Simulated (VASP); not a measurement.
# SrNbO3 (Pm-3m) in VASP: further runs

One crystal, SrNbO3, is run at these levels: r2SCAN; tasks: single point.

Program: VASP 6.6.1. These are calculated values, not measurements. Logs are shortened: lines on timing, memory, paths and dates and some standing lists are left out, and cuts for length are marked.

### Step 1. Starting point

Symmetry: Pm-3m, No. 221, cubic system. Conventional cell: a = 4.070 Å, b = 4.070 Å, c = 4.070 Å, α = 90.00°, β = 90.00°, γ = 90.00°. Around Sr (site symmetry m-3m) lie 12 O at 2.88 Å. Nb (site symmetry m-3m) has 6 O at 2.03 Å as nearest neighbours. O (site symmetry 4/mmm) has 2 Nb at 2.03 Å as nearest neighbours.

The cell comes from a database or a generator and needn't be the stable form of this composition.

### Step 2. Single point, r2SCAN

File POSCAR:

```
SrNbO3
1.0
    4.0696900000      0.0000000000      0.0000000000
    0.0000000000      4.0696900000      0.0000000000
    0.0000000000      0.0000000000      4.0696900000
Sr Nb O
1 1 3
Direct
    0.5000000000      0.5000000000      0.5000000000
    0.0000000000      0.0000000000      0.0000000000
    0.0000000000      0.5000000000      0.0000000000
    0.0000000000      0.0000000000      0.5000000000
    0.5000000000      0.0000000000      0.0000000000
```

File INCAR.step1:

```
PREC = Accurate ; ENCUT = 520
ISMEAR = 1 ; SIGMA = 0.1
LREAL = F ; LASPH = T
NELM = 80 ; NBANDS = 28
GGA = PE ; ALGO = Normal
EDIFF = 1E-4 ; LWAVE = T
LCHARG = F
```

File INCAR.step2:

```
PREC = Accurate ; ENCUT = 520
EDIFF = 1E-7 ; ISMEAR = 1
SIGMA = 0.1 ; LREAL = F
LASPH = T ; NELM = 80
ALGO = Normal ; ISIF = 2
LWAVE = F ; LCHARG = F
METAGGA = R2SCAN ; LMIXTAU = T
NBANDS = 28 ; ISTART = 1
```

File KPOINTS:

```
Automatic mesh
0
Gamma
  5 5 5
```

Potentials or basis: VASP PAW PBE potentials, release 64 (Sr_sv, Nb_sv, O).

Command:

```sh
$ cat potpaw_PBE.64/Sr_sv/POTCAR potpaw_PBE.64/Nb_sv/POTCAR potpaw_PBE.64/O/POTCAR > POTCAR
$ cp INCAR.step1 INCAR
$ mpirun -np 1 vasp_std > vasp.out
$ cp INCAR.step2 INCAR
$ mpirun -np 1 vasp_std > vasp.out
```

OUTCAR:

```text
PREC = Accurate
   ENCUT = 520
   EDIFF = 1E-7
   ISMEAR = 1
   LREAL = F
   LASPH = T
   NELM = 80
   ISIF = 2
   METAGGA = R2SCAN
   ISTART = 1

 ion  position               nearest neighbor table
   1  0.500  0.500  0.500-   3 2.88   4 2.88   5 2.88   3 2.88   5 2.88   4 2.88   5 2.88   5 2.88
                             3 2.88   4 2.88   3 2.88   4 2.88   2 3.52   2 3.52   2 3.52   2 3.52
   2  0.000  0.000  0.000-   3 2.03   4 2.03   5 2.03   4 2.03   3 2.03   5 2.03   1 3.52   1 3.52
                             1 3.52   1 3.52   1 3.52   1 3.52   1 3.52   1 3.52
   3  0.000  0.500  0.000-   2 2.03   2 2.03   1 2.88   1 2.88   1 2.88   1 2.88
   4  0.000  0.000  0.500-   2 2.03   2 2.03   1 2.88   1 2.88   1 2.88   1 2.88
   5  0.500  0.000  0.000-   2 2.03   2 2.03   1 2.88   1 2.88   1 2.88   1 2.88

  LATTYP: Found a simple cubic cell.
 ALAT       =     4.0696900000

  Lattice vectors:

 A1 = (   4.0696900000,   0.0000000000,   0.0000000000)
 A2 = (   0.0000000000,   4.0696900000,   0.0000000000)
 A3 = (   0.0000000000,   0.0000000000,   4.0696900000)

Analysis of symmetry for initial positions (statically):
=====================================================================
 Subroutine PRICEL returns:
 Original cell was already a primitive cell.

 Routine SETGRP: Setting up the symmetry group for a
 simple cubic supercell.

 Subroutine GETGRP returns: Found 48 space group operations
 (whereof 48 operations were pure point group operations)
 out of a pool of 48 trial point group operations.

The static configuration has the point symmetry O_h .

Analysis of symmetry for dynamics (positions and initial velocities):
=====================================================================
 Subroutine PRICEL returns:
 Original cell was already a primitive cell.

 Routine SETGRP: Setting up the symmetry group for a
 simple cubic supercell.

 Subroutine GETGRP returns: Found 48 space group operations
 (whereof 48 operations were pure point group operations)
 out of a pool of 48 trial point group operations.

The dynamic configuration has the point symmetry O_h .

 Subroutine INISYM returns: Found 48 space group operations
 (whereof 48 operations are pure point group operations),
 and found     1 'primitive' translations

----------------------------------------------------------------------------------------

                                     Primitive cell

  volume of cell :      67.4037

  direct lattice vectors                    reciprocal lattice vectors
     4.069690000  0.000000000  0.000000000     0.245718961  0.000000000  0.000000000
     0.000000000  4.069690000  0.000000000     0.000000000  0.245718961  0.000000000
     0.000000000  0.000000000  4.069690000     0.000000000  0.000000000  0.245718961

  length of vectors
     4.069690000  4.069690000  4.069690000     0.245718961  0.245718961  0.245718961

  position of ions in fractional coordinates (direct lattice)
     0.500000000  0.500000000  0.500000000
     0.000000000  0.000000000  0.000000000
     0.000000000  0.500000000  0.000000000
     0.000000000  0.000000000  0.500000000
     0.500000000  0.000000000  0.000000000

  ion indices of the primitive-cell ions
   primitive index   ion index
                 1           1
                 2           2
                 3           3
                 4           4
                 5           5

----------------------------------------------------------------------------------------

 KPOINTS: Automatic mesh

Automatic generation of k-mesh.
 Grid dimensions read from file:
 generate k-points for:    5    5    5

 Generating k-lattice:

  Cartesian coordinates                     Fractional coordinates (reciprocal lattice)
     0.049143792  0.000000000  0.000000000     0.200000000  0.000000000  0.000000000
     0.000000000  0.049143792  0.000000000     0.000000000  0.200000000  0.000000000
     0.000000000  0.000000000  0.049143792     0.000000000  0.000000000  0.200000000

  Length of vectors
     0.049143792  0.049143792  0.049143792

  Shift w.r.t. Gamma in fractional coordinates (k-lattice)
     0.000000000  0.000000000  0.000000000

 Subroutine IBZKPT returns following result:
 ===========================================

 Found     10 irreducible k-points:

 Following reciprocal coordinates:
            Coordinates               Weight
  0.000000  0.000000  0.000000      1.000000
  0.200000  0.000000  0.000000      6.000000
  0.400000  0.000000  0.000000      6.000000
  0.200000  0.200000  0.000000     12.000000
  0.400000  0.200000  0.000000     24.000000
  0.400000  0.400000  0.000000     12.000000
  0.200000  0.200000  0.200000      8.000000
  0.400000  0.200000  0.200000     24.000000
  0.400000  0.400000  0.200000     24.000000
  0.400000  0.400000  0.400000      8.000000
   k-points           NKPTS =     10   k-points in BZ     NKDIM =     10   number of bands    NBANDS=     28
   number of dos      NEDOS =    301   number of ions     NIONS =      5
   total plane-waves  NPLWV =  27000
   dimension x,y,z NGX =    30 NGY =   30 NGZ =   30
   dimension x,y,z NGXF=    60 NGYF=   60 NGZF=   60
   ions per type =               1   1   3
   NGX,Y,Z   is equivalent  to a cutoff of  12.25, 12.25, 12.25 a.u.
   NGXF,Y,Z  is equivalent  to a cutoff of  24.51, 24.51, 24.51 a.u.
 SYSTEM =  unknown system
   PREC   = accura    normal or accurate (medium, high low for compatibility)
   ISTART =      1    job   : 0-new  1-cont  2-samecut
   ICHARG =      0    charge: 1-file 2-atom 10-const
   ISPIN  =      1    spin polarized calculation?
   LNONCOLLINEAR =      F non collinear calculations
   LSORBIT =      F    spin-orbit coupling
   LASPH  =      T    aspherical Exc in radial PAW
   ENCUT  =  520.0 eV  38.22 Ry    6.18 a.u.   7.57  7.57  7.57*2*pi/ulx,y,z
   NELM   =     80;   NELMIN=  2; NELMDL=  0     # of ELM steps
   EDIFF  = 0.1E-06   stopping-criterion for ELM
   LREAL  =      F    real-space projection
   EDIFFG = 0.1E-05   stopping-criterion for IOM
   NSW    =      0    number of steps for IOM
   IBRION =     -1    ionic relax: 0-MD 1-quasi-New 2-CG
   NFREE  =      0    steps in history (QN), initial steepest desc. (CG)
   ISIF   =      2    stress and relaxation
   ISYM   =      2    0-nonsym 1-usesym 2-fastsym
   POTIM  = 0.5000    time-step for ionic-motion
   TEBEG  =    0.0;   TEEND  =   0.0 temperature during run
   PSTRESS=    0.0 pullay stress
   NELECT =      41.0000    total number of electrons
   NUPDOWN=      -1.0000    fix difference up-down
   EMIN   =  10.00;   EMAX   =-10.00  energy-range for DOS
   EFERMI =   0.00;   METHOD = LEGACY
   ISMEAR =     1;   SIGMA  =   0.10  broadening in eV -4-tet -1-fermi 0-gaus
   EFERMI_NEDOS =   21; number of points for ismear=-14 and -15
   IALGO  =     38    algorithm
   IMIX   =      4    mixing-type and parameters
     AMIX     =   0.40;   BMIX     =  1.00
     AMIX_MAG =   1.60;   BMIX_MAG =  1.00
  volume/ion in A,a.u.               =      13.48        90.97
  Fermi-wavevector in a.u.,A,eV,Ry     =   1.387101  2.621241 26.178283  1.924050
  Thomas-Fermi vector in A             =   2.511354
   LORBIT       =      0    0 simple, 1 ext, 2 COOP (PROOUT), +10 PAW based schemes
   METAGGA = R2SCAN    functional components
   LHFCALC =     F    Hartree Fock is set to
   AEXX    =    0.0000 exact exchange contribution
   IVDW    =     0    specifies the selected vdW correction
   LEPSILON=     F    determine dielectric tensor
   LRPA    =     F    only Hartree local field effects (RPA)
 non-spin polarized calculation
 Methfessel and Paxton  Order N= 1 SIGMA  =   0.10
  energy-cutoff  :      520.00
  volume of cell :       67.40
 maximum number of plane-waves:      1839
 NGX is ok and might be reduce to    30
   NGX = 15   NGY = 15   NGZ = 15

 number of electron      40.9999976 magnetization

 Free energy of the ion-electron system (eV)
  ---------------------------------------------------
  ext. energy  EPLUGINS =         0.00000000
  ---------------------------------------------------
  free energy    TOTEN  =       -73.36770472 eV

  energy without entropy =      -73.36218116  energy(sigma->0) =      -73.36586354

 E-fermi :   7.5273     XC(G=0): -11.5785

 val. band max:        7.5219598846   @ k =   0.4000   0.2000   0.0000
 cond. band min:       7.8402867365   @ k =   0.2000   0.2000   0.0000
 fundamental gap:      0.3183268520
 Fermi energy:         7.5273103337

 k-point     1 :       0.0000    0.0000    0.0000
  band No.  band energies     occupation
      1     -51.1890      2.00000
      2     -30.4883      2.00000
      3     -26.6105      2.00000
      4     -26.6105      2.00000
      5     -26.6105      2.00000
      6     -14.2268      2.00000
[... 20 lines left out ...]
     27      10.4517      0.00000
     28      10.4517      0.00000

 k-point     2 :       0.2000    0.0000    0.0000
  band No.  band energies     occupation
      1     -51.1881      2.00000
      2     -30.4851      2.00000
      3     -26.6650      2.00000
      4     -26.6087      2.00000
      5     -26.6087      2.00000
      6     -14.2439      2.00000
[... 20 lines left out ...]
     27      10.4648      0.00000
     28      11.7636      0.00000

 k-point     3 :       0.4000    0.0000    0.0000
  band No.  band energies     occupation
      1     -51.1867      2.00000
      2     -30.4799      2.00000
      3     -26.7509      2.00000
      4     -26.6060      2.00000
      5     -26.6060      2.00000
      6     -14.3774      2.00000
[... 20 lines left out ...]
     27      11.9727      0.00000
     28      12.0718      0.00000

 k-point     4 :       0.2000    0.2000    0.0000
  band No.  band energies     occupation
      1     -51.1873      2.00000
      2     -30.4814      2.00000
      3     -26.6650      2.00000
      4     -26.6629      2.00000
      5     -26.6071      2.00000
      6     -14.1576      2.00000
[... 144 lines left out ...]
     27      12.2364      0.00000
     28      12.6795      0.00000

 k-point     9 :       0.4000    0.4000    0.2000
  band No.  band energies     occupation
      1     -51.1837      2.00000
      2     -30.4647      2.00000
      3     -26.7492      2.00000
      4     -26.7488      2.00000
      5     -26.6577      2.00000
      6     -13.6455      2.00000
[... 20 lines left out ...]
     27      12.4324      0.00000
     28      13.2829      0.00000

 k-point    10 :       0.4000    0.4000    0.4000
  band No.  band energies     occupation
      1     -51.1823      2.00000
      2     -30.4589      2.00000
      3     -26.7463      2.00000
      4     -26.7458      2.00000
      5     -26.7458      2.00000
      6     -13.1469      2.00000
[... 20 lines left out ...]
     27      13.1261      0.00000
     28      13.1261      0.00000

------------------------ aborting loop because EDIFF is reached ----------------------------------------

  FORCE on cell =-STRESS in cart. coord.  units (eV):
  Direction    XX          YY          ZZ          XY          YZ          ZX
  --------------------------------------------------------------------------------------
  -------------------------------------------------------------------------------------
  Total       -1.6508293     -1.6508293     -1.6508293      0.0000000      0.0000000     -0.0000000
  in kB      -39.2399799    -39.2399799    -39.2399799      0.0000000      0.0000000     -0.0000000
  external PRESSURE =     -39.2399799 kB  Pullay stress =       0.0000000 kB

 VOLUME and BASIS-vectors are now :
 -----------------------------------------------------------------------------
  energy-cutoff  :      520.00
  volume of cell :       67.40
      direct lattice vectors                 reciprocal lattice vectors
     4.069690000  0.000000000  0.000000000     0.245718961  0.000000000  0.000000000
     0.000000000  4.069690000  0.000000000     0.000000000  0.245718961  0.000000000
     0.000000000  0.000000000  4.069690000     0.000000000  0.000000000  0.245718961

 POSITION                                       TOTAL-FORCE (eV/Angst)
 -----------------------------------------------------------------------------------
      2.03484      2.03484      2.03484         0.000000      0.000000      0.000000
      0.00000      0.00000      0.00000         0.000000      0.000000      0.000000
      0.00000      2.03484      0.00000         0.000000      0.000000      0.000000
      0.00000      0.00000      2.03484         0.000000      0.000000      0.000000
      2.03484      0.00000      0.00000         0.000000      0.000000      0.000000
 -----------------------------------------------------------------------------------
    total drift:                                0.000000     -0.000000      0.000000

  FREE ENERGIE OF THE ION-ELECTRON SYSTEM (eV)
  ---------------------------------------------------
  free  energy   TOTEN  =       -73.3677047217 eV

  energy  without entropy=      -73.3621811635  energy(sigma->0) =      -73.36586354
```

Run time: 41 s. Hardware: 1 thread of Intel Xeon 6975P-C (Granite Rapids), shared host; peak memory 0.18 GiB.

What came out:

| Property | Result |
| --- | --- |
| Free energy | -73.3677 eV |
| Pressure | -3.9 GPa |
| Band gap on the k mesh | none (metal or under the smearing width) |

Levels at points of the mesh, in eV from the Fermi level:
| k point | band 18 | band 19 | band 20 | band 21 | band 22 | band 23 |
| --- | --- | --- | --- | --- | --- | --- |
| (0.00, 0.00, 0.00) | -4.31 | -4.31 | -4.31 | -1.07 | -1.07 | -1.07 |

Caveat: the PAW data sets were made with another functional, which shifts forces and pressure a little; an odd number of electrons without spin polarisation forces a metal; a magnetic or distorted state may lie lower.

### Step 3. Single point, r2SCAN

This run uses another cell than the first one, of 13.23 Å³/atom, 0.982 times its volume.

POSCAR, as its differences from that of step 2:

```diff
@@ -3,4 +3,4 @@
     4.0696900000      0.0000000000      0.0000000000
-    0.0000000000      4.0696900000      0.0000000000
-    0.0000000000      0.0000000000      4.0696900000
+    0.0000000000      4.0320982870      0.0000000000
+    0.0000000000      0.0000000000      4.0320982870
 Sr Nb O
```

File INCAR.step1:

```
  PREC = Accurate
  ENCUT = 520
  ISMEAR = 1
  SIGMA = 0.1
  LREAL = False
  LASPH = True
  NELM = 60
  NBANDS = 28
  GGA = PE
  ALGO = Normal
  EDIFF = 1E-4
  LWAVE = True
  LCHARG = False
```

File INCAR.step2:

```
  PREC = Accurate
  ENCUT = 520
  EDIFF = 1E-6
  ISMEAR = 1
  SIGMA = 0.1
  LREAL = False
  LASPH = True
  NELM = 60
  ALGO = Normal
  ISIF = 2
  LWAVE = False
  LCHARG = False
  METAGGA = R2SCAN
  LMIXTAU = True
  NBANDS = 28
  ISTART = 1
```

KPOINTS is that of step 2.

Potentials or basis: VASP PAW PBE potentials, release 64 (Sr_sv, Nb_sv, O).

Command:

```sh
$ cat potpaw_PBE.64/Sr_sv/POTCAR potpaw_PBE.64/Nb_sv/POTCAR potpaw_PBE.64/O/POTCAR > POTCAR
$ cp INCAR.step1 INCAR
$ mpirun -np 1 vasp_std > vasp.out
$ cp INCAR.step2 INCAR
$ mpirun -np 1 vasp_std > vasp.out
```

OUTCAR:

```text
PREC = Accurate
   ENCUT = 520
   EDIFF = 1E-6
   ISMEAR = 1
   LREAL = False
   LASPH = True
   NELM = 60
   ISIF = 2
   METAGGA = R2SCAN
   ISTART = 1

 ion  position               nearest neighbor table
   1  0.500  0.500  0.500-   5 2.85   5 2.85   5 2.85   5 2.85   4 2.86   4 2.86   3 2.86   3 2.86
                             3 2.86   4 2.86   3 2.86   4 2.86   2 3.50   2 3.50   2 3.50   2 3.50
   2  0.000  0.000  0.000-   3 2.02   4 2.02   4 2.02   3 2.02   5 2.03   5 2.03   1 3.50   1 3.50
                             1 3.50   1 3.50   1 3.50   1 3.50   1 3.50   1 3.50
[... 759 lines left out ...]
  -------------------------------------------------------------------------------------
  Total       -0.8116571      0.0551083      0.0551083      0.0000000      0.0000000      0.0000000
  in kB      -19.6543919      1.3344557      1.3344557      0.0000000      0.0000000      0.0000000
  external PRESSURE =      -5.6618268 kB  Pullay stress =       0.0000000 kB

 VOLUME and BASIS-vectors are now :
 -----------------------------------------------------------------------------
  energy-cutoff  :      520.00
  volume of cell :       66.16
      direct lattice vectors                 reciprocal lattice vectors
     4.069690000  0.000000000  0.000000000     0.245718961  0.000000000  0.000000000
     0.000000000  4.032098287  0.000000000     0.000000000  0.248009827  0.000000000
     0.000000000  0.000000000  4.032098287     0.000000000  0.000000000  0.248009827

 POSITION                                       TOTAL-FORCE (eV/Angst)
 -----------------------------------------------------------------------------------
      2.03484      2.01605      2.01605         0.000000      0.000000      0.000000
      0.00000      0.00000      0.00000         0.000000      0.000000      0.000000
      0.00000      2.01605      0.00000         0.000000      0.000000      0.000000
      0.00000      0.00000      2.01605         0.000000      0.000000      0.000000
      2.03484      0.00000      0.00000         0.000000      0.000000      0.000000
 -----------------------------------------------------------------------------------
    total drift:                                0.000000     -0.000000      0.000000

  FREE ENERGIE OF THE ION-ELECTRON SYSTEM (eV)
  ---------------------------------------------------
  free  energy   TOTEN  =       -73.3811246095 eV

  energy  without entropy=      -73.3760247894  energy(sigma->0) =      -73.37942467
```

Run time: 55 s. Hardware: 1 thread of Intel Xeon 6975P-C (Granite Rapids), shared host; peak memory 0.19 GiB.

What came out:

| Item | Value |
| --- | --- |
| Free energy | -73.3811 eV |
| Pressure | -0.6 GPa |
| Band gap on the k mesh | none (metal or under the smearing width) |

Caveat: the PAW data sets were made with another functional, which shifts forces and pressure a little; an odd number of electrons without spin polarisation forces a metal; a magnetic or distorted state may lie lower.
